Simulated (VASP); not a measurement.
MoRu: equation of state with PBE

The system is MoRu.

```
Ru Mo
1.0
     2.77741    0.00000    0.00000
    -1.38871    2.40531    0.00000
     0.00000    0.00000    4.46371
Ru Mo
1 1
Direct
  0.33333 0.66667 0.50000
  0.66667 0.33333 0.00000
```

The cell comes from a database or a generator and needn't be the stable form of this composition.

```json
{
  "Program": "VASP 6.6.1",
  "Task": "equation of state",
  "Functional": "PBE",
  "Potentials or basis": "VASP PAW PBE potentials, release 64 (Ru_pv, Mo_sv)",
  "Cutoff": "520 eV",
  "k mesh": "11 × 11 × 6",
  "Occupations": "fermi-dirac, width 0.05 eV",
  "Spin": "no spin polarisation",
  "Further INCAR settings": "ALGO = Normal; EDIFF = 1e-07; NBANDS = 21"
}
```

```yaml
Equilibrium_volume: 14.80 Å³/atom
Bulk_modulus_at_fixed_shape_and_positions: 276 GPa
Pressure_derivative_of_the_bulk_modulus: 4.5
```

Energy against volume, from the lowest point:
| volume (Å³/atom) | energy (meV/atom) |
| --- | --- |
| 14.015 | 38.36 |
| 14.314 | 13.59 |
| 14.612 | 1.24 |
| 14.910 | 0.00 |
| 15.208 | 8.70 |
| 15.506 | 26.28 |
| 15.805 | 51.81 |

All runs of the series together: 3.3 min on 1 thread of Intel(R) Xeon(R) Platinum 8488C (Sapphire Rapids) (shared host).

Caveat: the cell was scaled at fixed shape and fractional positions, which overstates the stiffness of a crystal with free parameters, most of all of layers and chains.
